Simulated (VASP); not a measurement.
# BaTiO3 (R3m) in VASP: a series of runs

BaTiO3 is run at these levels: PBEsol; tasks: single point, relaxation of the atoms.

All numbers are computed with VASP 6.6.1; they aren't measurements. Logs are shortened: lines on timing, memory, paths and dates and some standing lists are left out, and cuts for length are marked.

## 1. The cell of the first run

Symmetry: R3m, No. 160, trigonal system. The conventional cell has a = 5.635 Å, b = 5.635 Å, c = 6.890 Å, α = 90.00°, β = 90.00°, γ = 120.00°. Within 3.6 Å of Ba (site symmetry 3m) lie 12 O at 2.75 to 2.88 Å and 8 Ti at 3.37 to 3.52 Å. Ti (site symmetry 3m) has 6 O at 1.89 to 2.10 Å within 2.5 Å. Within 2.5 Å of O (site symmetry m) lie 2 Ti at 1.89 to 2.10 Å.

## 2. Single point, PBEsol (strain zz of -0.005, then relaxed in part)

File INCAR:

```
SYSTEM = BaTiO3
  ALGO = Normal
  EDIFF = 1E-6
  ENCUT = 520
  GGA = PS
  ISIF = 2
  ISMEAR = 0
  LASPH = .TRUE.
  LCHARG = .FALSE.
  LREAL = .FALSE.
  LWAVE = .FALSE.
  NBANDS = 28
  NELM = 100
  PREC = Accurate
  SIGMA = 0.01
```

File KPOINTS:

```
k-points
0
G
  6 6 6
  0 0 0
```

File POSCAR:

```
BaTiO3
1.0
    2.8172912204      1.6265638445      2.2967904468
   -2.8172912204      1.6265638445      2.2967904468
    0.0000000000     -3.2531276890      2.2967904468
Ba Ti O
1 1 3
Direct
   -0.0018739986     -0.0018739986     -0.0018739986
    0.4875582060      0.4875582060      0.4875582060
    0.5092016803      0.5092016803      0.0151124321
    0.0151124321      0.5092016803      0.5092016803
    0.5092016803      0.0151124321      0.5092016803
```

Potentials or basis: VASP PAW PBE potentials, release 64 (Ba_sv, Ti_sv, O).

On the command line:

```
$ cat potpaw_PBE.64/Ba_sv/POTCAR potpaw_PBE.64/Ti_sv/POTCAR potpaw_PBE.64/O/POTCAR > POTCAR
$ mpirun -np 1 vasp_std > vasp.out
```

OUTCAR:

```text
SYSTEM = BaTiO3
   EDIFF = 1E-6
   ENCUT = 520
   GGA = PS
   ISIF = 2
   ISMEAR = 0
   LASPH = .TRUE.
   LREAL = .FALSE.
   NELM = 100
   PREC = Accurate

 ion  position               nearest neighbor table
   1  0.998  0.998  0.998-   4 2.75   5 2.75   3 2.75   3 2.82   3 2.82   5 2.82   4 2.82   4 2.82
                             5 2.82   4 2.88   5 2.88   3 2.88   2 3.37   2 3.43   2 3.43   2 3.43
   2  0.488  0.488  0.488-   4 1.89   5 1.89   3 1.89   5 2.10   4 2.10   3 2.10   1 3.37   1 3.43
                             1 3.43   1 3.43   1 3.47   1 3.47   1 3.47   1 3.52
   3  0.509  0.509  0.015-   2 1.89   2 2.10   1 2.75   1 2.82   1 2.82   1 2.88
   4  0.015  0.509  0.509-   2 1.89   2 2.10   1 2.75   1 2.82   1 2.82   1 2.88
   5  0.509  0.015  0.509-   2 1.89   2 2.10   1 2.75   1 2.82   1 2.82   1 2.88

  LATTYP: Found a trigonal (rhomboedric) cell.
 ALAT       =     3.9822212542
 COS(alpha) =    -0.0010198913

  Lattice vectors:

 A1 = (   2.8172912204,   1.6265638445,   2.2967904468)
 A2 = (  -2.8172912204,   1.6265638445,   2.2967904468)
 A3 = (   0.0000000000,  -3.2531276890,   2.2967904468)

Analysis of symmetry for initial positions (statically):
=====================================================================
 Subroutine PRICEL returns:
 Original cell was already a primitive cell.

 Routine SETGRP: Setting up the symmetry group for a
 trigonal (rhombohedral) supercell.

 Subroutine GETGRP returns: Found  6 space group operations
 (whereof  6 operations were pure point group operations)
 out of a pool of 12 trial point group operations.

The static configuration has the point symmetry C_3v.

Analysis of symmetry for dynamics (positions and initial velocities):
=====================================================================
 Subroutine PRICEL returns:
 Original cell was already a primitive cell.

 Routine SETGRP: Setting up the symmetry group for a
 trigonal (rhombohedral) supercell.

 Subroutine GETGRP returns: Found  6 space group operations
 (whereof  6 operations were pure point group operations)
 out of a pool of 12 trial point group operations.

The dynamic configuration has the point symmetry C_3v.

 Subroutine INISYM returns: Found  6 space group operations
 (whereof  6 operations are pure point group operations),
 and found     1 'primitive' translations

----------------------------------------------------------------------------------------

                                     Primitive cell

  volume of cell :      63.1503

  direct lattice vectors                    reciprocal lattice vectors
     2.817291220  1.626563844  2.296790447     0.177475440  0.102465493  0.145130059
    -2.817291220  1.626563844  2.296790447    -0.177475440  0.102465493  0.145130059
     0.000000000 -3.253127689  2.296790447     0.000000000 -0.204930987  0.145130059

  length of vectors
     3.982221254  3.982221254  3.982221254     0.251116394  0.251116394  0.251116394

  position of ions in fractional coordinates (direct lattice)
     0.998126001  0.998126001  0.998126001
     0.487558206  0.487558206  0.487558206
     0.509201680  0.509201680  0.015112432
     0.015112432  0.509201680  0.509201680
     0.509201680  0.015112432  0.509201680

  ion indices of the primitive-cell ions
   primitive index   ion index
                 1           1
                 2           2
                 3           3
                 4           4
                 5           5

----------------------------------------------------------------------------------------

 KPOINTS: k-points

Automatic generation of k-mesh.
 Grid dimensions read from file:
 generate k-points for:    6    6    6

 Generating k-lattice:

  Cartesian coordinates                     Fractional coordinates (reciprocal lattice)
     0.029579240  0.017077582  0.024188343     0.166666667 -0.000000000  0.000000000
    -0.029579240  0.017077582  0.024188343    -0.000000000  0.166666667  0.000000000
     0.000000000 -0.034155164  0.024188343     0.000000000  0.000000000  0.166666667

  Length of vectors
     0.041852732  0.041852732  0.041852732

  Shift w.r.t. Gamma in fractional coordinates (k-lattice)
     0.000000000  0.000000000  0.000000000

 Subroutine IBZKPT returns following result:
 ===========================================

 Found     32 irreducible k-points:

 Following reciprocal coordinates:
            Coordinates               Weight
  0.000000  0.000000  0.000000      1.000000
  0.166667  0.000000  0.000000      6.000000
  0.333333  0.000000  0.000000      6.000000
  0.500000 -0.000000  0.000000      3.000000
  0.166667  0.166667  0.000000      6.000000
  0.333333  0.166667  0.000000     12.000000
[... 16 lines left out ...]
  0.500000  0.500000  0.166667      6.000000
 -0.333333  0.500000  0.166667     12.000000
 [... further k-points ...]
   k-points           NKPTS =     32   k-points in BZ     NKDIM =     32   number of bands    NBANDS=     28
   number of dos      NEDOS =    301   number of ions     NIONS =      5
   total plane-waves  NPLWV =  27000
   dimension x,y,z NGX =    30 NGY =   30 NGZ =   30
   dimension x,y,z NGXF=    60 NGYF=   60 NGZF=   60
   ions per type =               1   1   3
   NGX,Y,Z   is equivalent  to a cutoff of  12.52, 12.52, 12.52 a.u.
   NGXF,Y,Z  is equivalent  to a cutoff of  25.05, 25.05, 25.05 a.u.
 SYSTEM =  BaTiO3
   PREC   = accura    normal or accurate (medium, high low for compatibility)
   ISTART =      0    job   : 0-new  1-cont  2-samecut
   ICHARG =      2    charge: 1-file 2-atom 10-const
   ISPIN  =      1    spin polarized calculation?
   LNONCOLLINEAR =      F non collinear calculations
   LSORBIT =      F    spin-orbit coupling
   LASPH  =      T    aspherical Exc in radial PAW
   ENCUT  =  520.0 eV  38.22 Ry    6.18 a.u.   7.40  7.40  7.40*2*pi/ulx,y,z
   NELM   =    100;   NELMIN=  2; NELMDL= -5     # of ELM steps
   EDIFF  = 0.1E-05   stopping-criterion for ELM
   LREAL  =      F    real-space projection
   EDIFFG = 0.1E-04   stopping-criterion for IOM
   NSW    =      0    number of steps for IOM
   IBRION =     -1    ionic relax: 0-MD 1-quasi-New 2-CG
   NFREE  =      0    steps in history (QN), initial steepest desc. (CG)
   ISIF   =      2    stress and relaxation
   ISYM   =      2    0-nonsym 1-usesym 2-fastsym
   POTIM  = 0.5000    time-step for ionic-motion
   TEBEG  =    0.0;   TEEND  =   0.0 temperature during run
   PSTRESS=    0.0 pullay stress
   NELECT =      40.0000    total number of electrons
   NUPDOWN=      -1.0000    fix difference up-down
   EMIN   =  10.00;   EMAX   =-10.00  energy-range for DOS
   EFERMI =   0.00;   METHOD = LEGACY
   ISMEAR =     0;   SIGMA  =   0.01  broadening in eV -4-tet -1-fermi 0-gaus
   EFERMI_NEDOS =   21; number of points for ismear=-14 and -15
   IALGO  =     38    algorithm
   IMIX   =      4    mixing-type and parameters
     AMIX     =   0.40;   BMIX     =  1.00
     AMIX_MAG =   1.60;   BMIX_MAG =  1.00
  volume/ion in A,a.u.               =      12.63        85.23
  Fermi-wavevector in a.u.,A,eV,Ry     =   1.405949  2.656859 26.894548  1.976694
  Thomas-Fermi vector in A             =   2.528359
   LORBIT       =      0    0 simple, 1 ext, 2 COOP (PROOUT), +10 PAW based schemes
   GGA     = PS    functional components
   LHFCALC =     F    Hartree Fock is set to
   AEXX    =    0.0000 exact exchange contribution
   IVDW    =     0    specifies the selected vdW correction
   LEPSILON=     F    determine dielectric tensor
   LRPA    =     F    only Hartree local field effects (RPA)
 non-spin polarized calculation
 Gauss-broadening in eV      SIGMA  =   0.01
  energy-cutoff  :      520.00
  volume of cell :       63.15
 maximum number of plane-waves:      1743
 NGX is ok and might be reduce to    30
   NGX = 15   NGY = 15   NGZ = 15

 number of electron      40.0000003 magnetization

 Free energy of the ion-electron system (eV)
  ---------------------------------------------------
  ext. energy  EPLUGINS =         0.00000000
  ---------------------------------------------------
  free energy    TOTEN  =       -41.99878004 eV

  energy without entropy =      -41.99878004  energy(sigma->0) =      -41.99878004

 E-fermi :   3.8275     XC(G=0): -11.5860

 val. band max:        3.7711043439   @ k =   0.5000   0.5000   0.5000
 cond. band min:       5.9841379694   @ k =   0.0000   0.0000   0.0000
 fundamental gap:      2.2130336255
 Fermi energy:         3.8274636164

 k-point     1 :       0.0000    0.0000    0.0000
  band No.  band energies     occupation
      1     -52.2895      2.00000
      2     -28.6558      2.00000
      3     -28.6558      2.00000
      4     -28.6537      2.00000
      5     -20.9459      2.00000
      6     -13.0364      2.00000
[... 20 lines left out ...]
     27       8.7236      0.00000
     28      11.1128      0.00000

 k-point     2 :       0.1667    0.0000    0.0000
  band No.  band energies     occupation
      1     -52.2892      2.00000
      2     -28.6701      2.00000
      3     -28.6552      2.00000
      4     -28.6537      2.00000
      5     -20.9132      2.00000
      6     -13.0651      2.00000
[... 20 lines left out ...]
     27       9.2717      0.00000
     28      11.7800      0.00000

 k-point     3 :       0.3333    0.0000    0.0000
  band No.  band energies     occupation
      1     -52.2886      2.00000
      2     -28.6996      2.00000
      3     -28.6541      2.00000
      4     -28.6526      2.00000
      5     -20.8464      2.00000
      6     -13.2109      2.00000
[... 20 lines left out ...]
     27      10.5586      0.00000
     28      12.1109      0.00000

 k-point     4 :       0.5000   -0.0000    0.0000
  band No.  band energies     occupation
      1     -52.2883      2.00000
      2     -28.7142      2.00000
      3     -28.6535      2.00000
      4     -28.6520      2.00000
      5     -20.8121      2.00000
      6     -13.3055      2.00000
[... 578 lines left out ...]
     27      11.2643      0.00000
     28      12.3034      0.00000

 k-point    23 :       0.5000    0.5000    0.1667
  band No.  band energies     occupation
      1     -52.2869      2.00000
      2     -28.7102      2.00000
      3     -28.7083      2.00000
      4     -28.6647      2.00000
      5     -20.7105      2.00000
      6     -12.5507      2.00000
[... 20 lines left out ...]
     27      12.3458      0.00000
     28      12.6861      0.00000

 k-point    24 :      -0.3333    0.5000    0.1667
  band No.  band energies     occupation
      1     -52.2872      2.00000
      2     -28.7103      2.00000
      3     -28.6951      2.00000
      4     -28.6653      2.00000
      5     -20.7311      2.00000
      6     -12.7409      2.00000
[... 20 lines left out ...]
     27      11.9771      0.00000
     28      12.4627      0.00000

 [... further k-points ...]

------------------------ aborting loop because EDIFF is reached ----------------------------------------

  FORCE on cell =-STRESS in cart. coord.  units (eV):
  Direction    XX          YY          ZZ          XY          YZ          ZX
  --------------------------------------------------------------------------------------
  -------------------------------------------------------------------------------------
  Total        0.8663217      0.8663217      1.2856106      0.0000000      0.0000000     -0.0000000
  in kB       21.9793234     21.9793234     32.6170411      0.0000000      0.0000000     -0.0000000
  external PRESSURE =      25.5252293 kB  Pullay stress =       0.0000000 kB

 VOLUME and BASIS-vectors are now :
 -----------------------------------------------------------------------------
  energy-cutoff  :      520.00
  volume of cell :       63.15
      direct lattice vectors                 reciprocal lattice vectors
     2.817291220  1.626563844  2.296790447     0.177475440  0.102465493  0.145130059
    -2.817291220  1.626563844  2.296790447    -0.177475440  0.102465493  0.145130059
     0.000000000 -3.253127689  2.296790447     0.000000000 -0.204930987  0.145130059

 POSITION                                       TOTAL-FORCE (eV/Angst)
 -----------------------------------------------------------------------------------
      0.00000      0.00000      6.87746         0.000000      0.000000      0.036036
      0.00000      0.00000      3.35946         0.000000     -0.000000      0.051234
      0.00000      1.60734      2.37377         0.000000      0.015724     -0.029090
     -1.39199     -0.80367      2.37377        -0.013617     -0.007862     -0.029090
      1.39199     -0.80367      2.37377         0.013617     -0.007862     -0.029090
 -----------------------------------------------------------------------------------
    total drift:                               -0.000000     -0.000000     -0.000005

  FREE ENERGIE OF THE ION-ELECTRON SYSTEM (eV)
  ---------------------------------------------------
  free  energy   TOTEN  =       -41.9987800374 eV

  energy  without entropy=      -41.9987800374  energy(sigma->0) =      -41.99878004
```

Wall time 32 s (1 thread of Intel Xeon 6975P-C (Granite Rapids), shared host); peak memory 0.2 GiB.

What came out:

* Free energy: -41.9988 eV
* Pressure: 2.6 GPa
* Largest force: 0.051 eV/Å
* Band gap on the k mesh: 2.21 eV, indirect (least direct gap 2.55 eV)

Forces in eV/Å, atoms in the order of the input:
```
Ba   0.000  0.000  0.036
Ti   0.000  0.000  0.051
O    0.000  0.016 -0.029
O   -0.014 -0.008 -0.029
O    0.014 -0.008 -0.029
```

Caveat: the cell differs from its parent crystal (strain zz of -0.005, then relaxed in part); the PAW data sets were made with another functional, which shifts forces and pressure a little; spin-orbit coupling is left out, which moves the levels of the heavy elements. A k mesh can miss the band edges.

(Part 1 of 2 ends here.)
